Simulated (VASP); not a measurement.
**VPt3 under changes of volume**

One of the cells (14.871 Å³/atom); the others are scaled copies at fixed shape and fractional positions:

```
Pt V
1.0
    -1.94329    1.94329    3.93791
     1.94329   -1.94329    3.93791
     1.94329    1.94329   -3.93791
Pt V
3 1
Direct
  0.25000 0.75000 0.50000
  0.75000 0.25000 0.50000
  0.50000 0.50000 0.00000
  0.00000 0.00000 0.00000
```

| Property | Result |
| --- | --- |
| Program | VASP 6.6.1 |
| Functional | PBE |
| Potentials or basis | VASP PAW PBE potentials, release 64 (Pt, V_sv) |
| Cutoff | 520 eV |
| k mesh | 10 × 10 × 10 |
| Occupations | fermi-dirac, width 0.05 eV |
| Spin | collinear spin, ferromagnetic start |
| Starting moments | [0.0, 0.0, 0.0, 2.0] μB |

```csv
volume (Å³/atom),energy over the lowest point (meV/atom),pressure (GPa)
13.705,92.41,26.4
13.996,51.20,18.8
14.288,?,?
14.871,0.00,0.8
15.163,2.72,-3.9
15.454,13.52,-8.0
```

Question: What does the run at 14.288 Å³/atom give?

Answer: Energy over the lowest point 23.01 meV/atom; pressure 12.1 GPa.

Worked out: A Birch-Murnaghan fit of order 3 (a polynomial in V^(-2/3)) to the other rows has its minimum at 14.92 Å³/atom with B0 = V·E''(V) = 250 GPa and B' = 5.2 at fixed shape and positions, which overstates the stiffness. It gives 22.95 meV/atom at 14.288 Å³/atom, against the run's 23.01, and -dE/dV = 12.2 GPa, against 12.1.

Energies are extrapolated to zero smearing.

Cost: 6 timed runs behind this (PBE equation of state; inputs of 4 atoms) needed 5.2 to 6 min of wall time each (median 5.4 min), on one MPI rank of Intel Xeon Platinum 8559C (Emerald Rapids). Launch command: `mpirun -np 1 vasp_std > vasp.out`. The hosts were shared with other jobs, which can slow a run.
